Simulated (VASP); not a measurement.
## CaCl2: NMR shieldings

Aim: NMR shielding tensors and field gradients of CaCl2. The cell is of the fluorite type, one of the forms listed for this formula, which need not be the common one. The start is a computed cell from the Materials Project.

Calculated with VASP 6.6.1; LDA; plane waves and PAW (Ca_sv, Cl), in the first sound run; inputs show where later runs differ.

This is a report of a sequence of runs, with most program output left out.

## 1. The structure

It takes space group Fm-3m (No. 225, cubic). Conventional cell: a = 6.710 Å, b = 6.710 Å, c = 6.710 Å, α = 90.00°, β = 90.00°, γ = 90.00°. Nearest to Ca lie 8 Cl at 2.91 Å. Nearest to Cl lie 4 Ca at 2.91 Å. Farther neighbours and most contacts between anions are not listed.

Structure file:

```cif
data_structure
_symmetry_space_group_name_H-M 'P 1'
_symmetry_Int_Tables_number 1
_cell_length_a 4.7446
_cell_length_b 4.7446
_cell_length_c 4.7446
_cell_angle_alpha 60.000
_cell_angle_beta 60.000
_cell_angle_gamma 60.000
_cell_volume 75.53
loop_
_atom_site_label
_atom_site_type_symbol
_atom_site_fract_x
_atom_site_fract_y
_atom_site_fract_z
_atom_site_occupancy
Ca1 Ca 0.00000 0.00000 0.00000 1
Cl2 Cl 0.75000 0.75000 0.75000 1
Cl3 Cl 0.25000 0.25000 0.25000 1
```

## 2. Ground state

A ground-state run shows first whether the cell has a gap, which the next steps need; its size sets how fine their mesh has to be.

Contents of INCAR:

```
SYSTEM = CaCl2
PREC = Accurate
ENCUT = 400
EDIFF = 1E-07
NELM = 100
ISMEAR = 0
SIGMA = 0.01
LREAL = .FALSE.
ALGO = Normal
GGA = CA
NBANDS = 18
LORBIT = 11
LWAVE = .FALSE.
LCHARG = .FALSE.
KPAR = 2
```

Contents of POSCAR:

```
CaCl2
1.0
    0.0000000000      3.3549712600      3.3549712600
    3.3549712600      0.0000000000      3.3549712600
    3.3549712600      3.3549712600      0.0000000000
Ca Cl
1 2
Direct
    0.0000000000      0.0000000000      0.0000000000
    0.7500000000      0.7500000000      0.7500000000
    0.2500000000      0.2500000000      0.2500000000
```

Contents of KPOINTS:

```
Automatic mesh
0
Gamma
5 5 5
0 0 0
```

Potentials, in the order of the species: Ca_sv and Cl (PBE family, release 64).

Launch:

```
$ mpirun -np 2 vasp_std
```

Wall time 2.4 s (2 MPI ranks of Intel Xeon 6975P-C (Granite Rapids), shared host); peak memory 0.27 GiB.

The gap is read on the k-mesh alone, so it is an upper bound where the band edges lie off the mesh. The PAW data sets were made with PBE, though LDA sets exist; this is a small mismatch.

This step gave:

| Property | Result |
| --- | --- |
| free energy (TOTEN) | -14.07 eV |
| Fermi energy | 0.7702 eV |
| pressure | -3.435 GPa |
| gap on the k-mesh | 4.747 eV |
| least direct gap on the k-mesh | 4.980 eV |

The cell has a gap of 4.75 eV on this mesh and a pressure of -3.4 GPa, which holds the misfit of the given cell and coordinates with this functional, and any error of cutoff, mesh and data sets.

## 3. Shielding tensors

This step: chemical shifts by linear response (GIPAW), LDA; plane waves and PAW (Ca_sv, Cl) (VASP 6.6.1).

LCHIMAG computes the induced currents by linear response. It needs tightly converged orbitals and a cutoff well above the default; LEFG adds the field gradients at no cost.

Contents of INCAR:

```
SYSTEM = CaCl2
PREC = Accurate
ENCUT = 380
EDIFF = 1E-09
NELM = 100
ISMEAR = 0
SIGMA = 0.01
LREAL = .FALSE.
ALGO = Normal
GGA = CA
NBANDS = 18
LWAVE = .FALSE.
LCHARG = .FALSE.
KPAR = 2
LCHIMAG = .TRUE.
LEFG = .TRUE.
DQ = 0.001
ICHIBARE = 1
LNMR_SYM_RED = .TRUE.
```

POSCAR is that of step 2.

Contents of KPOINTS:

```
Automatic mesh
0
Gamma
6 6 6
0 0 0
```

PAW data sets: Ca_sv and Cl (LDA family, release 64).

Launch:

```
$ mpirun -np 2 vasp_std
```

The job ended after 91 s (2 MPI ranks; peak memory 0.39 GiB).

This step gave:

* free energy (TOTEN): -13.95 eV
* Fermi energy: 0.817 eV
* pressure: -3.472 GPa
* gap on the k-mesh: 4.556 eV
* least direct gap on the k-mesh: 4.556 eV

Valence and core; the G = 0 term is that of a spherical sample. NMR shielding, by row:

```csv
atom,isotropic shielding (ppm),span (ppm),skew,isotropic shielding without the G = 0 term (ppm)
Ca1,1076,0,-,1067
Cl2,632.1,0,-,622.9
Cl3,632.1,0,-,622.9
```

Ordered as |Vzz| ≥ |Vxx| ≥ |Vyy|, the program's way. Electric field gradients, by row:

```csv
atom,Vxx (V/Å²),Vyy (V/Å²),Vzz (V/Å²),asymmetry
Ca1,0,0,-0.001,-
Cl2,-0.001,-0.001,0.002,-
Cl3,-0.001,-0.001,0.002,-
```

## 4. Outcome

- Ca, isotropic shielding: 1076.4 ppm
- Cl, isotropic shielding: 632.1 ppm

What this shows: At LDA the isotropic shieldings are Ca 1076.4 ppm; Cl 632.1 ppm. In the first shielding run all tensors are isotropic to 0.5 ppm, as the cubic site symmetry asks. In the undistorted cell the field gradients vanish by symmetry; what its table shows is numerical noise. Shifts were not obtained, since a shift is the shielding of a reference compound, computed alike, less these values. The G = 0 term is the part set by the sample's shape, taken here for a sphere. Semilocal functionals put the empty Ca 3d states too low, a known bias of shieldings near Ca. No finer mesh was run, so convergence in it isn't shown. VASP's guide advises NLSPLINE for shieldings, which this input doesn't set; the effect wasn't tested. The cell is of the fluorite type, one of the forms listed for this formula, which need not be the common one. The given cell is kept, although it stands at -3.5 GPa at LDA and ENCUT = 380 eV, which holds the mismatch of the given cell with this functional, any error of the entry itself and any basis-set error.

[Lines on the potential files, build, host, timing and source positions are cut from VASP's logs without a mark.]

[Logs are printed without paths, hosts, clocks, repeated set-up lines and the standing remarks that a program may print on its own settings, such as how far it seeks lower states.]

[Hosts, paths, dates, database ids (printed as entryN), source tags and the programs' standing remarks are cut or masked in the printed files.]
